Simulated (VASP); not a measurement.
# CaHBr (P4/nmm) in VASP: notebook, part 2 of 2

VASP 6.6.1.

**7. Equation of state, PBEsol**

No new run: the results of the series are fitted here.

What came out:

```yaml
Equilibrium_volume: 19.28 Å³/atom
Bulk_modulus_at_fixed_shape_and_positions: 42 GPa
Pressure_derivative_of_the_bulk_modulus: "4.1 (rough: it moves with the points fitted)"
```

Energy against volume, from the lowest point:
| volume (Å³/atom) | energy (meV/atom) |
| --- | --- |
| 18.500 | 4.35 |
| 18.885 | 1.06 |
| 19.271 | 0.00 |
| 19.656 | 0.94 |
| 20.042 | 3.69 |

Caveat: the cell was scaled at fixed shape and fractional positions, which overstates the stiffness of a crystal with free parameters, most of all of layers and chains; the PAW data sets were made with another functional, which shifts forces and pressure a little.

The PBEsol equation of state behind this (6 atoms in its input) took 3.7 min (wall time) on 2 MPI ranks of Intel Xeon Platinum 8259CL (Skylake/Cascade Lake). Command: `mpirun -np 2 vasp_std > vasp.out`. The host was shared with other jobs, which can slow a run.
